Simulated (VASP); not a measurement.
# Dynamics of HgBr2 at finite temperature, part 3 of 3

Aim: follow HgBr2 in time and read averages from the run. The start is a cell from a database of measured crystal structures.

VASP 6.6.1; PBEsol; plane waves and PAW (Hg, Br).

So far. Step 2 (Relax the host): The run ended after 17 ionic steps, 0.042 eV below its first step, once forces and stress met EDIFFG = -0.02.

## (4) Molecular dynamics, bad settings

INCAR reads:

```
SYSTEM = HgBr2
PREC = Normal
ENCUT = 220
EDIFF = 1E-04
NELM = 60
ISMEAR = -1
SIGMA = 0.3447
LREAL = Auto
ALGO = Fast
GGA = PS
NBANDS = 128
LWAVE = .FALSE.
LCHARG = .FALSE.
NCORE = 4
IBRION = 0
NSW = 30
POTIM = 16
TEBEG = 600
MDALGO = 1
ANDERSEN_PROB = 0
ISYM = 0
NWRITE = 1
```

POSCAR reads:

```
HgBr2
1.0
    4.4419413778     -6.7948249458      0.0000000000
    4.4419413778      6.7948249458      0.0000000000
    0.0000000000      0.0000000000     12.5004210767
Hg Br
8 16
Direct
    0.4170854481      0.0829145518      0.0043738440
    0.4170854481      0.5829145518      0.0043738440
    0.9170854482      0.0829145518      0.0043738440
    0.9170854482      0.5829145518      0.0043738440
    0.0829145518      0.4170854481      0.5043738440
    0.0829145518      0.9170854481      0.5043738440
    0.5829145519      0.4170854481      0.5043738440
    0.5829145518      0.9170854481      0.5043738440
    0.2240177403      0.2759822597      0.3748231437
    0.2240177403      0.7759822597      0.3748231437
    0.7240177403      0.2759822597      0.3748231437
    0.7240177403      0.7759822597      0.3748231437
    0.2759822597      0.2240177403      0.8748231437
    0.2759822597      0.7240177403      0.8748231437
    0.7759822597      0.2240177403      0.8748231437
    0.7759822597      0.7240177403      0.8748231437
    0.0592480438      0.4407519561      0.1328030123
    0.0592480438      0.9407519561      0.1328030123
    0.5592480438      0.4407519561      0.1328030123
    0.5592480438      0.9407519561      0.1328030123
    0.4407519562      0.0592480438      0.6328030123
    0.4407519561      0.5592480438      0.6328030123
    0.9407519562      0.0592480438      0.6328030123
    0.9407519562      0.5592480438      0.6328030123
```

KPOINTS reads:

```
Automatic mesh
0
Gamma
1 1 1
0 0 0
```

Potentials, in the order of the species: Hg and Br (PBE family, release 64).

Run with:

```
$ mpirun -np 4 vasp_gam
```

Log:

```text
[... set-up lines as in an earlier step ...]
 entering main loop
       N       E                     dE             d eps       ncg     rms          rms(c)
DAV:   1     0.124534826404E+04    0.12453E+04   -0.67662E+04   288   0.763E+02
DAV:   2     0.538717886362E+02   -0.11915E+04   -0.11404E+04   320   0.243E+02
DAV:   3    -0.442999232370E+02   -0.98172E+02   -0.97029E+02   296   0.669E+01
DAV:   4    -0.458725032759E+02   -0.15726E+01   -0.15688E+01   280   0.936E+00
DAV:   5    -0.458999696298E+02   -0.27466E-01   -0.27416E-01   288   0.109E+00    0.245E+01
RMM:   6    -0.412363808212E+02    0.46636E+01   -0.10640E+01   256   0.712E+00    0.193E+01
RMM:   7    -0.409643029390E+02    0.27208E+00   -0.37881E+00   256   0.316E+00    0.675E+00
RMM:   8    -0.408960432385E+02    0.68260E-01   -0.27454E-01   256   0.138E+00    0.147E+00
RMM:   9    -0.408981553929E+02   -0.21122E-02   -0.40344E-02   261   0.467E-01    0.436E-01
RMM:  10    -0.408983044758E+02   -0.14908E-03   -0.46279E-03   261   0.185E-01    0.120E-01
RMM:  11    -0.408985286117E+02   -0.22414E-03   -0.10605E-03   232   0.700E-02    0.639E-02
RMM:  12    -0.408985442479E+02   -0.15636E-04   -0.28358E-04   175   0.300E-02
      1 T=   591. E= -.39141001E+02 F= -.40898544E+02 E0= -.40216691E+02  EK= 0.17575E+01 SP= 0.00E+00 SK= 0.00E+00
 bond charge predicted
       N       E                     dE             d eps       ncg     rms          rms(c)
DAV:   1    -0.401696630564E+02    0.72887E+00   -0.20985E+02   256   0.349E+01    0.690E+00
RMM:   2    -0.406428881183E+02   -0.47323E+00   -0.53819E+00   256   0.511E+00    0.158E+00
RMM:   3    -0.406878738227E+02   -0.44986E-01   -0.49603E-01   261   0.173E+00    0.151E+00
RMM:   4    -0.406838540882E+02    0.40197E-02   -0.66158E-02   259   0.598E-01    0.765E-01
RMM:   5    -0.406842131898E+02   -0.35910E-03   -0.18258E-02   258   0.281E-01    0.142E-01
RMM:   6    -0.406843300225E+02   -0.11683E-03   -0.41494E-03   253   0.112E-01    0.927E-02
RMM:   7    -0.406843679019E+02   -0.37879E-04   -0.58293E-04   213   0.469E-02
      2 T=   521. E= -.39134879E+02 F= -.40684368E+02 E0= -.40028658E+02  EK= 0.15495E+01 SP= 0.00E+00 SK= 0.00E+00
[... from here on, the cycles between the ionic steps are left out ...]
      3 T=   405. E= -.39113734E+02 F= -.40319081E+02 E0= -.39642294E+02  EK= 0.12053E+01 SP= 0.00E+00 SK= 0.00E+00
      4 T=   343. E= -.39115094E+02 F= -.40134050E+02 E0= -.39404367E+02  EK= 0.10190E+01 SP= 0.00E+00 SK= 0.00E+00
      5 T=   336. E= -.39125614E+02 F= -.40124519E+02 E0= -.39328967E+02  EK= 0.99890E+00 SP= 0.00E+00 SK= 0.00E+00
      6 T=   336. E= -.39126657E+02 F= -.40124441E+02 E0= -.39258841E+02  EK= 0.99778E+00 SP= 0.00E+00 SK= 0.00E+00
      7 T=   326. E= -.39123927E+02 F= -.40093230E+02 E0= -.39154342E+02  EK= 0.96930E+00 SP= 0.00E+00 SK= 0.00E+00
      8 T=   312. E= -.39121548E+02 F= -.40048138E+02 E0= -.39032361E+02  EK= 0.92659E+00 SP= 0.00E+00 SK= 0.00E+00
     10 T=   286. E= -.39115827E+02 F= -.39966281E+02 E0= -.38808705E+02  EK= 0.85045E+00 SP= 0.00E+00 SK= 0.00E+00
     11 T=   282. E= -.39115113E+02 F= -.39954265E+02 E0= -.38756272E+02  EK= 0.83915E+00 SP= 0.00E+00 SK= 0.00E+00
     12 T=   282. E= -.39113232E+02 F= -.39952266E+02 E0= -.38750180E+02  EK= 0.83903E+00 SP= 0.00E+00 SK= 0.00E+00
     13 T=   295. E= -.39106312E+02 F= -.39983595E+02 E0= -.38816653E+02  EK= 0.87728E+00 SP= 0.00E+00 SK= 0.00E+00
     14 T=   340. E= -.39109275E+02 F= -.40120448E+02 E0= -.39021312E+02  EK= 0.10112E+01 SP= 0.00E+00 SK= 0.00E+00
     15 T=   398. E= -.39119364E+02 F= -.40303871E+02 E0= -.39291213E+02  EK= 0.11845E+01 SP= 0.00E+00 SK= 0.00E+00
     16 T=   424. E= -.39124009E+02 F= -.40385734E+02 E0= -.39461169E+02  EK= 0.12617E+01 SP= 0.00E+00 SK= 0.00E+00
     17 T=   398. E= -.39119822E+02 F= -.40301742E+02 E0= -.39452304E+02  EK= 0.11819E+01 SP= 0.00E+00 SK= 0.00E+00
     18 T=   342. E= -.39108816E+02 F= -.40126624E+02 E0= -.39329004E+02  EK= 0.10178E+01 SP= 0.00E+00 SK= 0.00E+00
     19 T=   308. E= -.39100010E+02 F= -.40016463E+02 E0= -.39244478E+02  EK= 0.91645E+00 SP= 0.00E+00 SK= 0.00E+00
     20 T=   331. E= -.39100214E+02 F= -.40083430E+02 E0= -.39311427E+02  EK= 0.98322E+00 SP= 0.00E+00 SK= 0.00E+00
     21 T=   394. E= -.39114162E+02 F= -.40284813E+02 E0= -.39486032E+02  EK= 0.11707E+01 SP= 0.00E+00 SK= 0.00E+00
     22 T=   433. E= -.39120271E+02 F= -.40408400E+02 E0= -.39555621E+02  EK= 0.12881E+01 SP= 0.00E+00 SK= 0.00E+00
     23 T=   421. E= -.39111255E+02 F= -.40362315E+02 E0= -.39433372E+02  EK= 0.12511E+01 SP= 0.00E+00 SK= 0.00E+00
     24 T=   393. E= -.39100458E+02 F= -.40269068E+02 E0= -.39258254E+02  EK= 0.11686E+01 SP= 0.00E+00 SK= 0.00E+00
     25 T=   389. E= -.39099897E+02 F= -.40257643E+02 E0= -.39181407E+02  EK= 0.11577E+01 SP= 0.00E+00 SK= 0.00E+00
     26 T=   408. E= -.39100758E+02 F= -.40312664E+02 E0= -.39205169E+02  EK= 0.12119E+01 SP= 0.00E+00 SK= 0.00E+00
     27 T=   433. E= -.39102554E+02 F= -.40388907E+02 E0= -.39292525E+02  EK= 0.12864E+01 SP= 0.00E+00 SK= 0.00E+00
     28 T=   456. E= -.39104291E+02 F= -.40459143E+02 E0= -.39414819E+02  EK= 0.13549E+01 SP= 0.00E+00 SK= 0.00E+00
     29 T=   469. E= -.39106174E+02 F= -.40500316E+02 E0= -.39538690E+02  EK= 0.13941E+01 SP= 0.00E+00 SK= 0.00E+00
 bond charge predicted
 prediction of wavefunctions
       N       E                     dE             d eps       ncg     rms          rms(c)
DAV:   1    -0.403354840176E+02    0.16484E+00   -0.17098E+00   288   0.888E+00    0.387E+00
RMM:   2    -0.404804036876E+02   -0.14492E+00   -0.15181E+00   256   0.266E+00    0.141E+00
RMM:   3    -0.404854437347E+02   -0.50400E-02   -0.97875E-02   256   0.773E-01    0.120E+00
RMM:   4    -0.404864408283E+02   -0.99709E-03   -0.16310E-02   265   0.273E-01    0.109E+00
RMM:   5    -0.404858908692E+02    0.54996E-03   -0.29576E-03   236   0.115E-01    0.773E-01
RMM:   6    -0.404856767677E+02    0.21410E-03   -0.36254E-03   241   0.102E-01    0.997E-02
RMM:   7    -0.404856424952E+02    0.34272E-04   -0.28015E-04   183   0.402E-02
     30 T=   463. E= -.39108049E+02 F= -.40485642E+02 E0= -.39618823E+02  EK= 0.13776E+01 SP= 0.00E+00 SK= 0.00E+00
 bond charge predicted
 prediction of wavefunctions
 wavefunctions rotated
```

It took 90 s on 4 MPI ranks of AMD EPYC 7R43, shared host; peak memory 0.41 GiB; 5.9 min of CPU time.

From OUTCAR (step 4):

```text
 Found      1 irreducible k-points:

   NELECT =     208.0000    total number of electrons

 E-fermi :   0.8497

 k-point     1 :       0.0000    0.0000    0.0000
  band No.  band energies     occupation
    ...
    100      -0.4906      1.95986
    101      -0.4831      1.95900
    102      -0.3394      1.93843
    103      -0.2514      1.92123
    104      -0.0514      1.86353
    105       1.2620      0.46426
    106       2.0560      0.05864
    107       2.1856      0.04063
    108       2.3240      0.02739
    109       2.4763      0.01769
    ...

 POSITION                                       TOTAL-FORCE (eV/Angst)
 -----------------------------------------------------------------------------------
      2.56218     -2.21261     12.29988        -0.147150     -0.186733     -0.111798
      4.22863      1.25116      0.17446         0.059720      0.233703     -0.198945
      4.35138     -5.72160     12.18899         0.042092     -0.097258     -0.302519
      6.44202     -2.20547      0.54559         0.008789     -0.191060     -0.028706
      1.95110      2.29523      6.13937         0.767655     -0.093115     -0.204495
      4.37624      5.13485      5.94771        -0.081475      0.246501      0.080214
      4.16520     -1.19261      6.60724         0.100179      0.509617      0.691200
      6.23454      2.00524      6.45529         0.290758      0.220435      0.561839
      4.11622      1.23585      4.93581        -1.049978      0.340267     -0.048590
      1.49952     -1.93600      3.93954        -0.286499      0.006977      0.312403
      4.18047     -3.32577      5.28942         0.068759      0.126538     -0.603953
      7.12898      0.23839      4.65831         0.371945     -0.141898      0.125331
      2.15077     -0.37824     10.60447         0.167133     -0.071676      0.180219
      4.40115      3.06149     11.06525         0.086483      0.177642     -0.038450
      3.87892     -4.17283     10.35976        -0.061978      0.406105     -0.477716
      6.23712     -0.64123     11.14408        -0.229179     -0.133140      0.097501
      6.22703     -3.97630      2.25232         0.235795      0.182419      0.061262
      4.37986      6.04464      1.31530         0.269180     -0.510855      0.374151
      3.89993     -0.44684      1.86376        -0.067226     -0.280200      0.244411
      2.84170     -4.13185      1.46260        -0.413783      0.401743      0.184331
      1.91321     -2.60719      8.02376        -0.280887     -0.388042     -0.256712
      4.67628      0.54063      8.49218         0.091110     -0.201532     -0.353289
      0.69669      0.84017      7.76787        -0.109956     -0.565033      0.172480
      7.03265     -2.31334      7.79378         0.174380      0.018237     -0.470833
 -----------------------------------------------------------------------------------
    total drift:                                0.005865      0.009640     -0.010666

  FREE ENERGIE OF THE ION-ELECTRON SYSTEM (eV)
  ---------------------------------------------------
  free  energy   TOTEN  =       -40.4856424952 eV

  energy  without entropy=      -38.7520037501  energy(sigma->0) =      -39.61882312

[... 6 parts as in an earlier step ...]

[... 1 further part left out ...]
```

CONTCAR:

```
HgBr2
   1.00000000000000
     4.4419413778000001   -6.7948249458000003    0.0000000000000000
     4.4419413778000001    6.7948249458000003    0.0000000000000000
     0.0000000000000000    0.0000000000000000   12.5004210767000004
  Hg              Br
     8    16
Direct
     0.4512230757730425    0.1255913921683386   -0.0160430000094800
     0.3839218584733545    0.5680560209519750    0.0139565208742433
     0.9108321778857209    0.0687797468293313   -0.0249134872848580
     0.8874264714243666    0.5628454265860742    0.0436459984051477
     0.0507271015241789    0.3885183684785752    0.4911332220642122
     0.1147540316802622    0.8704539505718165    0.4758006087914642
     0.5566076517458071    0.3810906253739066    0.5285614364988163
     0.5542249281772824    0.8493373060998282    0.5164060110314084
     0.3723948263260315    0.5542761490818524    0.3948512220978061
     0.3112519853894328    1.0263290839276555    0.3151528030161341
     0.7152954040051723    0.2258398103698933    0.4231394339274299
     0.7849205255598894    0.8200048448762186    0.3726521844252518
     0.2699307886710809    0.2142647949559416    0.8483291830707007
     0.2701266651769182    0.7206893828334165    0.8851897968262770
     0.7436845651491754    0.1295650421185167    0.8287530640060382
     0.7492566933558522    0.6548868357855131    0.8914966981321375
    -0.0064662006110613    0.4083378769884607    0.1801798626632113
     0.0482143871563974    0.9378097154815742    0.1052200885900847
     0.4718708184295333    0.4061085693109110    0.1490958678241758
     0.6239158206154884    1.0158280009111342    0.1170043366001853
     0.4072091357543821    0.0235065189252524    0.6418788571189712
     0.4865953875888008    0.5661599601817834    0.6793514056731810
     1.0165972219417829    0.1402453732014193    0.6214085731622738
     0.9618465418470615    0.6213910264075312    0.6234814059628881
```

The fault in the input: time step far too long. The run ended without an error.

## (5) Summary of results

```yaml
stage_1_nve_from_4003_k: mean temperature over the second half 2183 K
```

What this shows: Over the second half of the last stage the temperature averages 2183 K (no thermostat; its first frame stands at 4003 K). The stage lasts 498 fs, and over its second half the mean square displacements average 3.6 Å² for Hg and 2.7 Å² for Br. In the last stage the displacement of Hg keeps growing, which in so short a run need not be diffusion: turning groups and slow vibrations look alike. The run is short and the cell small, so averages carry sampling noise and a crystal can overheat past its melting point. Pair distances beyond half the cell's width count periodic images.

[Lines on the potential files, build, host, timing and source positions are cut from VASP's logs without a mark.]

[Logs are printed without paths, hosts, clocks, repeated set-up lines and the standing remarks that a program may print on its own settings, such as how far it seeks lower states.]

[Hosts, paths, dates, database ids (printed as entryN), source tags and the programs' standing remarks are cut or masked in the printed files.]

[Runs that stopped without an error message from VASP are left out.]
